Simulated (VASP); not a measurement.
# Al16O25 (a cell with a defect) in VASP: further runs

The runs below take Al16O25 (a cell with a defect) through single point, with PBE, r2SCANh.

All numbers are computed with VASP 6.6.1; they aren't measurements. Logs are shortened: lines on timing, memory, paths and dates and some standing lists are left out, and cuts for length are marked.

### 1 The cell of the first run

The cell holds a defect, 41 atoms: a = 5.181 Å, b = 10.361 Å, c = 10.361 Å, α = 55.29°, β = 55.29°, γ = 55.29°.

### 2 Single point, PBE

INCAR reads:

```
PREC = Accurate
ENCUT = 520
EDIFF = 1E-6
ISMEAR = -1
SIGMA = 0.01
LREAL = Auto
LASPH = T
NELM = 120
ALGO = Normal
ISIF = 2
LWAVE = F
LCHARG = F
GGA = PE
NBANDS = 125
GGA_COMPAT = F
```

KPOINTS reads:

```
Automatic mesh
0
Gamma
  1 1 1
```

POSCAR reads:

```
Al16O25
1.0
    2.4039417600      1.3879164200      4.3742070900
   -4.8078835200      2.7758328500      8.7484141900
    0.0000000000     -5.5516656900      8.7484141900
Al O
16 25
Direct
    0.6146676025      0.3354072767      0.3262878019
    0.8338565240      0.4333826956      0.4262419995
    0.1987516780      0.0517960673      0.0828922288
    0.2803528594      0.1700413379      0.2112774317
    0.6201801735      0.3386427751      0.8235575125
    0.8667853965      0.4353303492      0.9163273245
    0.1330426914      0.0830635518      0.5792415918
    0.3375285081      0.1825231148      0.6857266322
    0.6508951427      0.8233706159      0.3261455860
    0.8332062175      0.9302174652      0.4326546162
    0.1481937037      0.5689838411      0.0748082711
    0.3501034185      0.6794089779      0.1727993176
    0.6493194605      0.8313150995      0.8229191306
    0.8669360264      0.9292799417      0.9231758217
    0.1404692418      0.5835594529      0.5697365877
    0.3449948505      0.6863426525      0.6731776926
    0.4264696356      0.0255615940      0.3871421736
    0.9158392138      0.1309605628      0.2808151647
    0.0121921444      0.3783555066      0.2359578899
    0.9077215952      0.2099129159     -0.0117319971
    0.2326028583      0.2900529347      0.4641156249
    0.5483626067      0.4807969578      0.1184175151
    0.4676185556      0.0219120894      0.8783289631
    0.9363527526      0.1374437382      0.7770846525
    0.0473181394      0.3891654287      0.7116226056
    0.7324183955      0.2218161406      0.5403902567
    0.2431736346      0.2868503884      0.9678198781
    0.5431174027      0.4872355154      0.6181168143
    0.4262766437      0.5322527500      0.3778883921
    0.9399987508      0.6317520461      0.2726105764
    0.0547992339      0.8726164329      0.2291780859
    0.7528616138      0.7166291485      0.0346439678
    0.2419990743      0.7929748432      0.4634263393
    0.5636846847      0.9761642797      0.1265998609
    0.4407584040      0.5432732558      0.8674318385
    0.9415906310      0.6391710668      0.7692779753
    0.0568876003      0.8782990396      0.7254820059
    0.7425148572      0.7252358461      0.5311933774
    0.2515465922      0.7928019350      0.9664952106
    0.5448453261      0.9839613236      0.6246467517
    1.5600622712      0.2693615260      0.0553517867
```

Potentials or basis: VASP PAW PBE potentials, release 64 (Al, O).

Run with:

```console
$ cat potpaw_PBE.64/Al/POTCAR potpaw_PBE.64/O/POTCAR > POTCAR
$ mpirun -np 1 vasp_gam > vasp.out
```

OUTCAR:

```text
PREC = Accurate
   ENCUT = 520
   EDIFF = 1E-6
   ISMEAR = -1
   LREAL = Auto
   LASPH = T
   NELM = 120
   ISIF = 2
   GGA = PE

 ion  position               nearest neighbor table
   1  0.615  0.335  0.326-  21 1.80  22 1.89  18 1.92  19 1.92  29 1.94  26 2.10   4 2.68   2 2.69
                            12 2.75   8 2.87   2 3.20  10 3.30   6 3.32
   2  0.834  0.433  0.426-  21 1.84  28 1.85  30 1.90  19 1.92  29 1.98  26 2.03   1 2.69  15 2.78
                            11 2.81   7 2.82   1 3.20   9 3.21   5 3.25
   3  0.199  0.052  0.083-  20 1.72  34 1.81  31 1.84  23 1.85  18 2.04  27 2.10   4 2.56  14 2.68
                            10 2.83   6 3.08  12 3.11   8 3.27   9 3.33
   4  0.280  0.170  0.211-  41 1.71  18 1.80  17 1.82  19 1.86  34 2.04  27 2.16   3 2.56   1 2.68
                             9 2.81   7 3.08   5 3.12  11 3.28  10 3.29
   5  0.620  0.339  0.824-  27 1.81  28 1.90  24 1.90  41 1.95  35 1.98  25 2.05  20 2.23   6 2.74
                            16 2.78   8 2.87   6 3.09   4 3.12   2 3.25  14 3.32
   6  0.867  0.435  0.916-  27 1.81  36 1.88  22 1.91  20 1.92  25 2.00  35 2.05  41 2.29   5 2.74
                            15 2.77  11 2.87   3 3.08   5 3.09  13 3.24   1 3.32
   7  0.133  0.083  0.579-  26 1.85  17 1.87  37 1.89  24 1.96  40 1.98  21 1.98   8 2.70  14 2.75
                            10 2.81   2 2.82   4 3.08   8 3.25  16 3.25
   8  0.338  0.183  0.686-  26 1.83  25 1.86  23 1.92  24 1.95  40 1.99  21 2.15   7 2.70  13 2.81
                             5 2.87   1 2.87   7 3.25  15 3.26   3 3.27
   9  0.651  0.823  0.326-  30 1.85  33 1.85  34 1.87  31 1.97  38 1.98  17 2.01  10 2.67  16 2.78
[... 37 lines left out ...]
  39  0.252  0.793  0.966-  14 1.81  13 1.84  12 1.98  11 2.17
  40  0.545  0.984  0.625-  10 1.85  13 1.90   7 1.98   8 1.99
  41  0.560  0.269  0.055-  20 1.38   4 1.71   5 1.95   6 2.29  11 2.63

  LATTYP: Found a base centered monoclinic cell.
 ALAT       =    14.1357249055
 B/A-ratio  =     0.6802457681
 C/A-ratio  =     0.3664920511
 COS(beta)  =    -0.1016821385

  Lattice vectors:

 A1 = (   7.2118252800,  -1.3879164300,  -4.3742071000)
 A2 = (   2.4039417600,   6.9395821100,  -4.3742071000)
 A3 = (   2.4039417600,   1.3879164200,   4.3742070900)

Analysis of symmetry for initial positions (statically):
=====================================================================
 Subroutine PRICEL returns:
 Original cell was already a primitive cell.

 Routine SETGRP: Setting up the symmetry group for a
 base centered monoclinic supercell.

 Subroutine GETGRP returns: Found  1 space group operations
 (whereof  1 operations were pure point group operations)
 out of a pool of  4 trial point group operations.

The static configuration has the point symmetry C_1 .

Analysis of symmetry for dynamics (positions and initial velocities):
=====================================================================
 Subroutine PRICEL returns:
[... 176 lines left out ...]
   EMIN   =  10.00;   EMAX   =-10.00  energy-range for DOS
   EFERMI =   0.00;   METHOD = LEGACY
   ISMEAR =    -1;   SIGMA  =   0.01  broadening in eV -4-tet -1-fermi 0-gaus
   EFERMI_NEDOS =   21; number of points for ismear=-14 and -15
   IALGO  =     38    algorithm
   IMIX   =      4    mixing-type and parameters
     AMIX     =   0.40;   BMIX     =  1.00
     AMIX_MAG =   1.60;   BMIX_MAG =  1.00
  volume/ion in A,a.u.               =       8.54        57.65
  Fermi-wavevector in a.u.,A,eV,Ry     =   1.353622  2.557974 24.929839  1.832291
  Thomas-Fermi vector in A             =   2.480862
   LORBIT       =      0    0 simple, 1 ext, 2 COOP (PROOUT), +10 PAW based schemes
   GGA     = PE    functional components
   LHFCALC =     F    Hartree Fock is set to
   AEXX    =    0.0000 exact exchange contribution
   IVDW    =     0    specifies the selected vdW correction
   LEPSILON=     F    determine dielectric tensor
   LRPA    =     F    only Hartree local field effects (RPA)
 non-spin polarized calculation
  energy-cutoff  :      520.00
  volume of cell :      350.27
 maximum number of plane-waves:      4692
 NGX is ok and might be reduce to    40
   NGX = 19   NGY = 39   NGZ = 39

 number of electron     197.9999998 magnetization

 Free energy of the ion-electron system (eV)
  ---------------------------------------------------
  ext. energy  EPLUGINS =         0.00000000
  ---------------------------------------------------
  free energy    TOTEN  =      -297.00107104 eV

  energy without entropy =     -297.00107104  energy(sigma->0) =     -297.00107104

 E-fermi :   7.1776     XC(G=0): -11.6333

 val. band max:        6.8750271244   @ k =   0.0000   0.0000   0.0000
 cond. band min:      11.9403064800   @ k =   0.0000   0.0000   0.0000
 fundamental gap:      5.0652793556
 Fermi energy:         7.1775942386

 k-point     1 :       0.0000    0.0000    0.0000
  band No.  band energies     occupation
      1     -16.1684      2.00000
      2     -13.0219      2.00000
      3     -12.1605      2.00000
      4     -12.1077      2.00000
      5     -12.0157      2.00000
      6     -11.8906      2.00000
[... 103 lines left out ...]
    110      15.7077      0.00000
    111      15.7232      0.00000
 [bands above 111 left out]

------------------------ aborting loop because EDIFF is reached ----------------------------------------

  FORCE on cell =-STRESS in cart. coord.  units (eV):
  Direction    XX          YY          ZZ          XY          YZ          ZX
  --------------------------------------------------------------------------------------
  -------------------------------------------------------------------------------------
  Total       20.2953540     23.7938744     19.3322074     -1.4413151      6.1712676     10.4720762
  in kB       92.8344941    108.8373375     88.4288931     -6.5928270     28.2284557     47.9011058
  external PRESSURE =      96.7002416 kB  Pullay stress =       0.0000000 kB

 VOLUME and BASIS-vectors are now :
 -----------------------------------------------------------------------------
  energy-cutoff  :      520.00
  volume of cell :      350.27
      direct lattice vectors                 reciprocal lattice vectors
     2.403941760  1.387916420  4.374207090     0.207991728  0.120084080  0.076204287
    -4.807883520  2.775832850  8.748414190    -0.103995864  0.060042040  0.038102144
     0.000000000 -5.551665690  8.748414190    -0.000000000 -0.120084080  0.038102144

 POSITION                                       TOTAL-FORCE (eV/Angst)
 -----------------------------------------------------------------------------------
     -0.13497     -0.02730      8.47747         0.001732      0.000103     -0.011059
     -0.07911     -0.00603     11.16781        -0.001509      0.006000      0.008725
      0.22876     -0.04056      2.04769        -0.002127     -0.001150     -0.020489
     -0.14359     -0.31183      4.56226        -0.012990      0.005897      0.019929
     -0.13728     -2.77134     12.88021         0.009252      0.012323     -0.000872
     -0.00932     -2.67571     15.61636        -0.020552     -0.007692     -0.002000
[... 33 lines left out ...]
     -3.42099      0.01968     16.45604         0.002658      0.000651      0.001354
      0.05130      1.21773      5.29055        -0.236671     -0.134174     -0.110307
 -----------------------------------------------------------------------------------
    total drift:                               -0.015972     -0.021069     -0.002602

  FREE ENERGIE OF THE ION-ELECTRON SYSTEM (eV)
  ---------------------------------------------------
  free  energy   TOTEN  =      -297.0010710376 eV

  energy  without entropy=     -297.0010710376  energy(sigma->0) =     -297.00107104
```

OSZICAR:

```text
N       E                     dE             d eps       ncg     rms          rms(c)
DAV:   1     0.200656127639E+04    0.20066E+04   -0.11964E+05   250   0.161E+03
DAV:   2    -0.138192576985E+03   -0.21448E+04   -0.20664E+04   364   0.385E+02
DAV:   3    -0.327084973280E+03   -0.18889E+03   -0.18751E+03   292   0.121E+02
DAV:   4    -0.330593178060E+03   -0.35082E+01   -0.35007E+01   308   0.179E+01
DAV:   5    -0.330632081099E+03   -0.38903E-01   -0.38880E-01   292   0.197E+00    0.361E+01
DAV:   6    -0.296963572849E+03    0.33669E+02   -0.14095E+02   276   0.328E+01    0.125E+01
DAV:   7    -0.296951778890E+03    0.11794E-01   -0.34589E+00   292   0.536E+00    0.695E+00
DAV:   8    -0.296981800646E+03   -0.30022E-01   -0.64416E-01   292   0.315E+00    0.183E+00
DAV:   9    -0.296992601680E+03   -0.10801E-01   -0.10783E-01   300   0.127E+00    0.708E-01
DAV:  10    -0.297001360232E+03   -0.87586E-02   -0.41507E-02   292   0.674E-01    0.395E-01
DAV:  11    -0.297000721068E+03    0.63916E-03   -0.52405E-03   308   0.283E-01    0.174E-01
DAV:  12    -0.297001038352E+03   -0.31728E-03   -0.13768E-03   292   0.118E-01    0.466E-02
DAV:  13    -0.297001067692E+03   -0.29340E-04   -0.14113E-04   300   0.404E-02    0.134E-02
DAV:  14    -0.297001070148E+03   -0.24558E-05   -0.28165E-05   284   0.197E-02    0.571E-03
DAV:  15    -0.297001071038E+03   -0.88956E-06   -0.49747E-06   300   0.813E-03
   1 F= -.29700107E+03 E0= -.29700107E+03  d E =-.452514E-13
```

It used 490 s of CPU time on 1 thread of AMD EPYC 7R13 Processor (Zen 3), on a shared host.

What came out:

* Free energy: -297.0011 eV
* Pressure: 9.7 GPa
* Largest force: 0.316 eV/Å
* Band gap on the k mesh: 5.07 eV

Forces in eV/Å, atoms in the order of the input:
```
Al   0.002  0.000 -0.011
Al  -0.002  0.006  0.009
Al  -0.002 -0.001 -0.020
Al  -0.013  0.006  0.020
Al   0.009  0.012 -0.001
Al  -0.021 -0.008 -0.002
Al  -0.004  0.001 -0.008
Al  -0.002 -0.009  0.012
Al   0.000  0.002 -0.004
Al  -0.005 -0.003  0.003
Al   0.005  0.003 -0.010
Al   0.002 -0.001  0.006
Al   0.000  0.002 -0.011
Al  -0.001  0.000  0.014
Al  -0.007  0.003 -0.008
Al   0.003  0.004  0.009
O    0.000 -0.002 -0.005
O   -0.005 -0.012 -0.014
O    0.002  0.013  0.003
O    0.253  0.149  0.117
O    0.004  0.001  0.004
O    0.006  0.001 -0.002
O   -0.006  0.005 -0.007
O   -0.003 -0.005  0.001
O    0.004 -0.003 -0.005
O    0.000 -0.002 -0.003
O    0.010 -0.023  0.003
O    0.001  0.000 -0.002
O   -0.004 -0.002  0.003
O   -0.001 -0.003 -0.002
O    0.003  0.003  0.005
O    0.004  0.001  0.007
O   -0.002  0.004  0.003
O    0.010  0.000  0.007
O   -0.007 -0.007  0.005
O   -0.001  0.004  0.004
O    0.004  0.003 -0.003
O    0.001 -0.003  0.000
O   -0.005 -0.004 -0.007
O    0.003  0.001  0.001
O   -0.237 -0.134 -0.110
```

Stress tensor (GPa, compression positive):
```
 9.28 -0.66  4.79
-0.66 10.88  2.82
 4.79  2.82  8.84
```

Caveat: the k points lie up to 1.22 Å⁻¹ apart.

### 3 Single point, PBE

INCAR reads:

```
SYSTEM = Al16O25
PREC = Accurate ; ENCUT = 520
EDIFF = 1E-6 ; ISMEAR = -1
SIGMA = 0.01 ; LREAL = Auto
LASPH = .True. ; NELM = 120
ALGO = Normal ; ISIF = 2
LWAVE = .False. ; LCHARG = .False.
GGA = PE ; NBANDS = 125
GGA_COMPAT = .False.
```

KPOINTS reads:

```
regular mesh
0
Gamma
  1 1 1
  0 0 0
```

POSCAR reads:

```
Al16O25
1.0
    2.4039417600      1.3879164200      4.3742070900
   -4.8078835200      2.7758328500      8.7484141900
    0.0000000000     -5.5516656900      8.7484141900
Al O
16 25
Direct
    0.6344855183      0.3337369192      0.3256043994
    0.8432921223      0.4348167213      0.4248596104
    0.1684501799      0.0691770965      0.0740537796
    0.3208572075      0.1828750710      0.1883378205
    0.6476845080      0.3292872695      0.8148160635
    0.8420758781      0.4422840861      0.9277260053
    0.1434717676      0.0780663200      0.5733095354
    0.3499759226      0.1809288290      0.6762108394
    0.6403109453      0.8296472250      0.3252982432
    0.8493746147      0.9317856990      0.4275234604
    0.1399469400      0.5808385918      0.0762130725
    0.3462305585      0.6839132197      0.1790665927
    0.6464269107      0.8322648893      0.8223209030
    0.8552161101      0.9314727992      0.9235219776
    0.1395829243      0.5796659193      0.5761121638
    0.3501745818      0.6809749626      0.6774070942
    0.4403909501      0.0268224459      0.3805934247
    0.9449552651      0.1307426481      0.2828384766
    0.0291844588      0.3836485912      0.2294685997
    0.8341865024      0.1622050047     -0.0084179917
    0.2438626416      0.2924911932      0.4621585251
    0.5416787127      0.4947788498      0.1230177036
    0.4606937869      0.0276464753      0.8734658635
    0.9481938189      0.1340585135      0.7622056213
    0.0491755402      0.3774407444      0.7287614534
    0.7423755581      0.2230810296      0.5342852115
    0.2448742919      0.2874459272      0.9695511579
    0.5495529506      0.4825348363      0.6215272688
    0.4312255397      0.5318791672      0.3822569280
    0.9354792587      0.6362139688      0.2749878583
    0.0493567352      0.8766266278      0.2302422525
    0.7473559140      0.7228232707      0.0341978669
    0.2449149669      0.7884630110      0.4686525047
    0.5444001250      0.9745271854      0.1264338464
    0.4406700592      0.5283899136      0.8796884689
    0.9400982357      0.6356271724      0.7745827655
    0.0584603995      0.8748128731      0.7252701593
    0.7448993532      0.7205115614      0.5365857512
    0.2458754574      0.7950282622      0.9646827548
    0.5543823365      0.9821094521      0.6209451757
    1.6559892143      0.2647012185      0.0950354343
```

Potentials or basis: VASP PAW PBE potentials, release 64 (Al, O).

Run with:

```console
$ cat potpaw_PBE.64/Al/POTCAR potpaw_PBE.64/O/POTCAR > POTCAR
$ mpirun -np 1 vasp_gam > vasp.out
```

It used 220 s of CPU time on 1 thread of AMD EPYC 7R13 Processor (Zen 3), with other jobs on the host.

Results (log left out):

* Free energy: -298.4522 eV
* Pressure: 5.8 GPa
* Largest force: 0.255 eV/Å
* Band gap on the k mesh: 4.78 eV

Forces on the atoms (eV/Å):
```
Al  -0.004  0.000 -0.017
Al   0.001  0.002  0.014
Al   0.009 -0.012 -0.012
Al   0.006 -0.001  0.005
Al  -0.007  0.007 -0.020
Al   0.003  0.002  0.014
Al   0.002 -0.003 -0.011
Al   0.004 -0.002  0.013
Al   0.001 -0.001 -0.003
Al   0.003  0.004  0.005
Al  -0.006  0.000 -0.010
Al   0.007  0.004 -0.002
Al   0.001  0.002 -0.007
Al  -0.009  0.006  0.009
Al   0.002 -0.004 -0.002
Al  -0.004 -0.005  0.010
O   -0.009 -0.009  0.004
O   -0.003 -0.004 -0.006
O    0.002  0.003  0.005
O    0.162  0.085 -0.170
O   -0.004 -0.002  0.002
O    0.012 -0.002 -0.006
O   -0.004  0.005 -0.005
O   -0.005 -0.012  0.009
O   -0.007  0.013 -0.005
O    0.001 -0.002 -0.003
O   -0.012 -0.003  0.005
O    0.004  0.006 -0.003
O   -0.002  0.006  0.005
O   -0.002 -0.006 -0.001
O   -0.007  0.004  0.001
O    0.003  0.002  0.000
O   -0.002 -0.003 -0.004
O    0.010 -0.007  0.005
O    0.001 -0.005 -0.003
O    0.000 -0.001  0.004
O    0.005  0.008  0.006
O    0.000 -0.001  0.001
O    0.006 -0.004 -0.008
O    0.004  0.003  0.000
O   -0.157 -0.076  0.185
```

Stress tensor (GPa, compression positive):
```
 6.03 -1.04 -0.97
-1.04  7.28 -0.58
-0.97 -0.58  4.18
```

Levels at points of the mesh, in eV from the valence-band top:
| k point | band 96 | band 97 | band 98 | band 99 | band 100 | band 101 | band 102 | band 103 |
| --- | --- | --- | --- | --- | --- | --- | --- | --- |
| (0.00, 0.00, 0.00) | -0.47 | -0.46 | -0.21 | 0.00 | 4.78 | 5.41 | 7.99 | 8.43 |

Caveat: the k points lie up to 1.22 Å⁻¹ apart.

[end of part 1 of 2]
